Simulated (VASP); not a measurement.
# Sr3Hg (Pm-3m) in VASP: further runs

Sr3Hg is run at these levels: PBEsol; tasks: single point.

Everything below comes from runs of VASP 6.6.1. Logs are shortened: lines on timing, memory, paths and dates and some standing lists are left out, and cuts for length are marked.

### Step 1. The cell of the first run

The structure is cubic, space group Pm-3m (No. 221). Conventional cell: a = 5.603 Å, b = 5.603 Å, c = 5.603 Å, α = 90.00°, β = 90.00°, γ = 90.00°. Sr (site symmetry 4/mmm) has 8 Sr at 3.96 Å and 4 Hg at 3.96 Å within 5.2 Å. Hg (site symmetry m-3m) has 12 Sr at 3.96 Å within 5.2 Å.

### Step 2. Single point, PBEsol

Contents of INCAR:

```
SYSTEM = Sr3Hg
PREC = Accurate
ENCUT = 520
EDIFF = 1E-7
ISMEAR = 1
SIGMA = 0.1
LREAL = .False.
LASPH = .True.
NELM = 80
ALGO = Normal
ISIF = 2
LWAVE = .False.
LCHARG = .False.
GGA = PS
NBANDS = 29
```

Contents of KPOINTS:

```
Automatic mesh
0
Gamma
  4 4 4
  0 0 0
```

Contents of POSCAR:

```
Sr3Hg
1.0
    5.6033931151      0.0000000000      0.0000000000
    0.0000000000      5.6033931151      0.0000000000
    0.0000000000      0.0000000000      5.6033931151
Sr Hg
3 1
Direct
    0.5000000000      0.5000000000      0.0000000000
    0.5000000000      0.0000000000      0.5000000000
    0.0000000000      0.5000000000      0.5000000000
    0.0000000000      0.0000000000      0.0000000000
```

Potentials or basis: VASP PAW PBE potentials, release 64 (Sr_sv, Hg).

Run with:

```console
cat potpaw_PBE.64/Sr_sv/POTCAR potpaw_PBE.64/Hg/POTCAR > POTCAR
mpirun -np 1 vasp_std > vasp.out
```

OUTCAR:

```text
SYSTEM = Sr3Hg
   PREC = Accurate
   ENCUT = 520
   EDIFF = 1E-7
   ISMEAR = 1
   LREAL = .False.
   LASPH = .True.
   NELM = 80
   ISIF = 2
   GGA = PS

 ion  position               nearest neighbor table
   1  0.500  0.500  0.000-   2 3.96   3 3.96   4 3.96   2 3.96   3 3.96   2 3.96   4 3.96   2 3.96
                             3 3.96   4 3.96   3 3.96   4 3.96
   2  0.500  0.000  0.500-   1 3.96   3 3.96   4 3.96   1 3.96   4 3.96   1 3.96   3 3.96   1 3.96
                             3 3.96   4 3.96   4 3.96   3 3.96
   3  0.000  0.500  0.500-   1 3.96   2 3.96   4 3.96   1 3.96   4 3.96   2 3.96   4 3.96   4 3.96
                             1 3.96   2 3.96   1 3.96   2 3.96
   4  0.000  0.000  0.000-   1 3.96   2 3.96   3 3.96   2 3.96   3 3.96   1 3.96   3 3.96   3 3.96
                             1 3.96   2 3.96   2 3.96   1 3.96

  LATTYP: Found a simple cubic cell.
 ALAT       =     5.6033931151

  Lattice vectors:

 A1 = (   5.6033931151,   0.0000000000,   0.0000000000)
 A2 = (   0.0000000000,   5.6033931151,   0.0000000000)
 A3 = (   0.0000000000,   0.0000000000,   5.6033931151)

Analysis of symmetry for initial positions (statically):
=====================================================================
 Subroutine PRICEL returns:
 Original cell was already a primitive cell.

 Routine SETGRP: Setting up the symmetry group for a
 simple cubic supercell.

 Subroutine GETGRP returns: Found 48 space group operations
 (whereof 48 operations were pure point group operations)
 out of a pool of 48 trial point group operations.

The static configuration has the point symmetry O_h .

Analysis of symmetry for dynamics (positions and initial velocities):
=====================================================================
 Subroutine PRICEL returns:
 Original cell was already a primitive cell.

 Routine SETGRP: Setting up the symmetry group for a
 simple cubic supercell.

 Subroutine GETGRP returns: Found 48 space group operations
 (whereof 48 operations were pure point group operations)
 out of a pool of 48 trial point group operations.

The dynamic configuration has the point symmetry O_h .

 Subroutine INISYM returns: Found 48 space group operations
 (whereof 48 operations are pure point group operations),
 and found     1 'primitive' translations

----------------------------------------------------------------------------------------

                                     Primitive cell

  volume of cell :     175.9354

  direct lattice vectors                    reciprocal lattice vectors
     5.603393115  0.000000000  0.000000000     0.178463295  0.000000000  0.000000000
     0.000000000  5.603393115  0.000000000     0.000000000  0.178463295  0.000000000
     0.000000000  0.000000000  5.603393115     0.000000000  0.000000000  0.178463295

  length of vectors
     5.603393115  5.603393115  5.603393115     0.178463295  0.178463295  0.178463295

  position of ions in fractional coordinates (direct lattice)
     0.500000000  0.500000000  0.000000000
     0.500000000  0.000000000  0.500000000
     0.000000000  0.500000000  0.500000000
     0.000000000  0.000000000  0.000000000

  ion indices of the primitive-cell ions
   primitive index   ion index
                 1           1
                 2           2
                 3           3
                 4           4

----------------------------------------------------------------------------------------

 KPOINTS: Automatic mesh

Automatic generation of k-mesh.
 Grid dimensions read from file:
 generate k-points for:    4    4    4

 Generating k-lattice:

  Cartesian coordinates                     Fractional coordinates (reciprocal lattice)
     0.044615824  0.000000000  0.000000000     0.250000000  0.000000000  0.000000000
     0.000000000  0.044615824  0.000000000     0.000000000  0.250000000  0.000000000
     0.000000000  0.000000000  0.044615824     0.000000000  0.000000000  0.250000000

  Length of vectors
     0.044615824  0.044615824  0.044615824

  Shift w.r.t. Gamma in fractional coordinates (k-lattice)
     0.000000000  0.000000000  0.000000000

 Subroutine IBZKPT returns following result:
 ===========================================

 Found     10 irreducible k-points:

 Following reciprocal coordinates:
            Coordinates               Weight
  0.000000  0.000000  0.000000      1.000000
  0.250000  0.000000  0.000000      6.000000
  0.500000  0.000000  0.000000      3.000000
  0.250000  0.250000  0.000000     12.000000
  0.500000  0.250000  0.000000     12.000000
  0.500000  0.500000  0.000000      3.000000
  0.250000  0.250000  0.250000      8.000000
  0.500000  0.250000  0.250000     12.000000
  0.500000  0.500000  0.250000      6.000000
  0.500000  0.500000  0.500000      1.000000
   k-points           NKPTS =     10   k-points in BZ     NKDIM =     10   number of bands    NBANDS=     29
   number of dos      NEDOS =    301   number of ions     NIONS =      4
   total plane-waves  NPLWV =  74088
   dimension x,y,z NGX =    42 NGY =   42 NGZ =   42
   dimension x,y,z NGXF=    84 NGYF=   84 NGZF=   84
   ions per type =               3   1
   NGX,Y,Z   is equivalent  to a cutoff of  12.46, 12.46, 12.46 a.u.
   NGXF,Y,Z  is equivalent  to a cutoff of  24.92, 24.92, 24.92 a.u.
 SYSTEM =  Sr3Hg
   PREC   = accura    normal or accurate (medium, high low for compatibility)
   ISTART =      0    job   : 0-new  1-cont  2-samecut
   ICHARG =      2    charge: 1-file 2-atom 10-const
   ISPIN  =      1    spin polarized calculation?
   LNONCOLLINEAR =      F non collinear calculations
   LSORBIT =      F    spin-orbit coupling
   LASPH  =      T    aspherical Exc in radial PAW
   ENCUT  =  520.0 eV  38.22 Ry    6.18 a.u.  10.42 10.42 10.42*2*pi/ulx,y,z
   NELM   =     80;   NELMIN=  2; NELMDL= -5     # of ELM steps
   EDIFF  = 0.1E-06   stopping-criterion for ELM
   LREAL  =      F    real-space projection
   EDIFFG = 0.1E-05   stopping-criterion for IOM
   NSW    =      0    number of steps for IOM
   IBRION =     -1    ionic relax: 0-MD 1-quasi-New 2-CG
   NFREE  =      0    steps in history (QN), initial steepest desc. (CG)
   ISIF   =      2    stress and relaxation
   ISYM   =      2    0-nonsym 1-usesym 2-fastsym
   POTIM  = 0.5000    time-step for ionic-motion
   TEBEG  =    0.0;   TEEND  =   0.0 temperature during run
   PSTRESS=    0.0 pullay stress
   NELECT =      42.0000    total number of electrons
   NUPDOWN=      -1.0000    fix difference up-down
   EMIN   =  10.00;   EMAX   =-10.00  energy-range for DOS
   EFERMI =   0.00;   METHOD = LEGACY
   ISMEAR =     1;   SIGMA  =   0.10  broadening in eV -4-tet -1-fermi 0-gaus
   EFERMI_NEDOS =   21; number of points for ismear=-14 and -15
   IALGO  =     38    algorithm
   IMIX   =      4    mixing-type and parameters
     AMIX     =   0.40;   BMIX     =  1.00
     AMIX_MAG =   1.60;   BMIX_MAG =  1.00
  volume/ion in A,a.u.               =      43.98       296.82
  Fermi-wavevector in a.u.,A,eV,Ry     =   1.015563  1.919136 14.032614  1.031368
  Thomas-Fermi vector in A             =   2.148856
   LORBIT       =      0    0 simple, 1 ext, 2 COOP (PROOUT), +10 PAW based schemes
   GGA     = PS    functional components
   LHFCALC =     F    Hartree Fock is set to
   AEXX    =    0.0000 exact exchange contribution
   IVDW    =     0    specifies the selected vdW correction
   LEPSILON=     F    determine dielectric tensor
   LRPA    =     F    only Hartree local field effects (RPA)
 non-spin polarized calculation
 Methfessel and Paxton  Order N= 1 SIGMA  =   0.10
  energy-cutoff  :      520.00
  volume of cell :      175.94
 maximum number of plane-waves:      4780
 NGX is ok and might be reduce to    42
   NGX = 21   NGY = 21   NGZ = 21

 number of electron      42.0000002 magnetization

 Free energy of the ion-electron system (eV)
  ---------------------------------------------------
  ext. energy  EPLUGINS =         0.00000000
  ---------------------------------------------------
  free energy    TOTEN  =        -6.50785092 eV

  energy without entropy =       -6.49340301  energy(sigma->0) =       -6.50303495

 E-fermi :   1.7909     XC(G=0):  -8.1460

 val. band max:        1.7775598966   @ k =   0.5000   0.2500   0.2500
 cond. band min:       1.7968798672   @ k =   0.2500   0.2500   0.2500
 fundamental gap:      0.0193199706
 Fermi energy:         1.7908808713

 k-point     1 :       0.0000    0.0000    0.0000
  band No.  band energies     occupation
      1     -34.6560      2.00000
      2     -34.6180      2.00000
      3     -34.6180      2.00000
      4     -16.7869      2.00000
      5     -16.7869      2.00000
      6     -16.7869      2.00000
[... 21 lines left out ...]
     28       3.9962      0.00000
     29       5.4321      0.00000

 k-point     2 :       0.2500    0.0000    0.0000
  band No.  band energies     occupation
      1     -34.6511      2.00000
      2     -34.6228      2.00000
      3     -34.6179      2.00000
      4     -16.7651      2.00000
      5     -16.7651      2.00000
      6     -16.7519      2.00000
[... 21 lines left out ...]
     28       3.9857      0.00000
     29       5.0469      0.00000

 k-point     3 :       0.5000    0.0000    0.0000
  band No.  band energies     occupation
      1     -34.6433      2.00000
      2     -34.6306      2.00000
      3     -34.6179      2.00000
      4     -16.7353      2.00000
      5     -16.7353      2.00000
      6     -16.6784      2.00000
[... 21 lines left out ...]
     28       4.1368      0.00000
     29       4.6799      0.00000

 k-point     4 :       0.2500    0.2500    0.0000
  band No.  band energies     occupation
      1     -34.6468      2.00000
      2     -34.6243      2.00000
      3     -34.6207      2.00000
      4     -16.7778      2.00000
      5     -16.7419      2.00000
      6     -16.7039      2.00000
[... 21 lines left out ...]
     28       4.4273      0.00000
     29       4.5812      0.00000

 k-point     5 :       0.5000    0.2500    0.0000
  band No.  band energies     occupation
      1     -34.6395      2.00000
      2     -34.6306      2.00000
      3     -34.6216      2.00000
      4     -16.7474      2.00000
      5     -16.7369      2.00000
      6     -16.7078      2.00000
[... 21 lines left out ...]
     28       4.1924      0.00000
     29       4.3126      0.00000

 k-point     6 :       0.5000    0.5000    0.0000
  band No.  band energies     occupation
      1     -34.6306      2.00000
      2     -34.6305      2.00000
      3     -34.6305      2.00000
      4     -16.7702      2.00000
      5     -16.7578      2.00000
      6     -16.6524      2.00000
[... 21 lines left out ...]
     28       4.3144      0.00000
     29       4.8657      0.00000

 k-point     7 :       0.2500    0.2500    0.2500
  band No.  band energies     occupation
      1     -34.6433      2.00000
      2     -34.6242      2.00000
      3     -34.6242      2.00000
      4     -16.8063      2.00000
      5     -16.7166      2.00000
      6     -16.7166      2.00000
[... 21 lines left out ...]
     28       4.5403      0.00000
     29       5.0397      0.00000

 k-point     8 :       0.5000    0.2500    0.2500
  band No.  band energies     occupation
      1     -34.6369      2.00000
      2     -34.6305      2.00000
      3     -34.6242      2.00000
      4     -16.8036      2.00000
      5     -16.7411      2.00000
      6     -16.7279      2.00000
[... 21 lines left out ...]
     28       4.6993      0.00000
     29       4.7856      0.00000

 k-point     9 :       0.5000    0.5000    0.2500
  band No.  band energies     occupation
      1     -34.6305      2.00000
      2     -34.6305      2.00000
      3     -34.6305      2.00000
      4     -16.8293      2.00000
      5     -16.7693      2.00000
      6     -16.7336      2.00000
[... 21 lines left out ...]
     28       4.4555      0.00000
     29       4.7640      0.00000

 k-point    10 :       0.5000    0.5000    0.5000
  band No.  band energies     occupation
      1     -34.6305      2.00000
      2     -34.6305      2.00000
      3     -34.6305      2.00000
      4     -16.8739      2.00000
      5     -16.7684      2.00000
      6     -16.7684      2.00000
[... 21 lines left out ...]
     28       4.1718      0.00000
     29       5.0378      0.00000

------------------------ aborting loop because EDIFF is reached ----------------------------------------

  FORCE on cell =-STRESS in cart. coord.  units (eV):
  Direction    XX          YY          ZZ          XY          YZ          ZX
  --------------------------------------------------------------------------------------
  -------------------------------------------------------------------------------------
  Total       -2.0142612     -2.0142612     -2.0142612      0.0000000      0.0000000      0.0000000
  in kB      -18.3431150    -18.3431150    -18.3431150      0.0000000      0.0000000      0.0000000
  external PRESSURE =     -18.3431150 kB  Pullay stress =       0.0000000 kB

 VOLUME and BASIS-vectors are now :
 -----------------------------------------------------------------------------
  energy-cutoff  :      520.00
  volume of cell :      175.94
      direct lattice vectors                 reciprocal lattice vectors
     5.603393115  0.000000000  0.000000000     0.178463295  0.000000000  0.000000000
     0.000000000  5.603393115  0.000000000     0.000000000  0.178463295  0.000000000
     0.000000000  0.000000000  5.603393115     0.000000000  0.000000000  0.178463295

 POSITION                                       TOTAL-FORCE (eV/Angst)
 -----------------------------------------------------------------------------------
      2.80170      2.80170      0.00000         0.000000      0.000000      0.000000
      2.80170      0.00000      2.80170         0.000000      0.000000      0.000000
      0.00000      2.80170      2.80170         0.000000      0.000000      0.000000
      0.00000      0.00000      0.00000         0.000000      0.000000      0.000000
 -----------------------------------------------------------------------------------
    total drift:                                0.000000     -0.000000     -0.000000

  FREE ENERGIE OF THE ION-ELECTRON SYSTEM (eV)
  ---------------------------------------------------
  free  energy   TOTEN  =        -6.5078509160 eV

  energy  without entropy=       -6.4934030080  energy(sigma->0) =       -6.50303495
```

It took 56 s on 1 thread of Intel Xeon Platinum 8375C at 2.90GHz (Ice Lake), shared host; peak memory 0.27 GiB.

What came out:

```
Free energy            : -6.5079 eV
Pressure               : -1.8 GPa
Band gap on the k mesh : zero (band 21 reaches 2.24 eV, above the bottom of band 22 at 1.65 eV)
```

Levels at points of the mesh, in eV from the Fermi level:
```csv
k point,band 18,band 19,band 20,band 21,band 22,band 23,band 24,band 25
"(0.00, 0.00, 0.00)",-5.26,-1.83,0.28,0.28,0.82,0.82,0.82,0.96
"(0.50, 0.00, 0.00)",-4.59,-2.59,-0.26,0.25,0.25,1.08,1.15,1.31
"(0.50, 0.50, 0.00)",-4.28,-1.53,-1.53,-0.86,0.23,0.99,1.24,1.24
"(0.50, 0.50, 0.50)",-4.30,-0.58,-0.58,-0.58,-0.14,-0.14,-0.14,0.51
```

Caveat: the PAW data sets were made with another functional, which shifts forces and pressure a little; spin-orbit coupling is left out, which moves the levels of the heavy elements.

### Step 3. Single point, PBEsol

This run uses another cell than the first one, of 45.03 Å³/atom, 1.024 times its volume.

Contents of INCAR:

```
SYSTEM = Sr3Hg
PREC     = Accurate       ! precision mode
ENCUT    = 520            ! plane-wave cutoff, eV
EDIFF    = 1E-6           ! SCF threshold, eV
ISMEAR   = 1              ! smearing method
SIGMA    = 0.1            ! smearing width, eV
LREAL    = .FALSE.        ! projectors in reciprocal space
LASPH    = .TRUE.         ! aspherical terms in the spheres
NELM     = 80             ! most SCF steps
ALGO     = Normal         ! electronic algorithm
ISIF     = 2              ! what is computed and relaxed
LWAVE    = .FALSE.        ! write WAVECAR
LCHARG   = .FALSE.        ! write CHGCAR
GGA      = PS             ! functional
NBANDS   = 29             ! bands
```

Contents of KPOINTS:

```
Automatic mesh
0
G
  4 4 4
  0 0 0
```

Contents of POSCAR:

```
Sr3Hg
1.0
    5.6475161374      0.0000000000      0.0000000000
    0.0000000000      5.6475161374      0.0000000000
    0.0000000000      0.0000000000      5.6475161374
Sr Hg
3 1
Direct
    0.5000000000      0.5000000000      0.0000000000
    0.5000000000      0.0000000000      0.5000000000
    0.0000000000      0.5000000000      0.5000000000
    0.0000000000      0.0000000000      0.0000000000
```

Potentials or basis: VASP PAW PBE potentials, release 64 (Sr_sv, Hg).

Run with:

```console
cat potpaw_PBE.64/Sr_sv/POTCAR potpaw_PBE.64/Hg/POTCAR > POTCAR
mpirun -np 1 vasp_std > vasp.out
```

Run time: 48 s. Hardware: 1 thread of Intel Xeon Platinum 8375C at 2.90GHz (Ice Lake), shared host; peak memory 0.27 GiB.

It converged, with:

```yaml
Free_energy: -6.4577 eV
Pressure: -2.0 GPa
Band_gap_on_the_k_mesh: zero (band 21 reaches 2.15 eV, above the bottom of band 22 at 1.55 eV)
```

Levels at points of the mesh, in eV from the Fermi level:
```
           k point  band 18  band 19  band 20  band 21  band 22  band 23  band 24  band 25
(0.00, 0.00, 0.00)    -5.20    -1.83     0.27     0.27     0.82     0.82     0.82     0.92
(0.50, 0.00, 0.00)    -4.56    -2.58    -0.24     0.25     0.25     1.06     1.08     1.29
(0.50, 0.50, 0.00)    -4.25    -1.53    -1.53    -0.90     0.25     0.97     1.23     1.23
(0.50, 0.50, 0.50)    -4.26    -0.60    -0.60    -0.60    -0.16    -0.16    -0.16     0.45
```

Caveat: the PAW data sets were made with another functional, which shifts forces and pressure a little; spin-orbit coupling is left out, which moves the levels of the heavy elements.

(Part 1 of 2 ends here.)
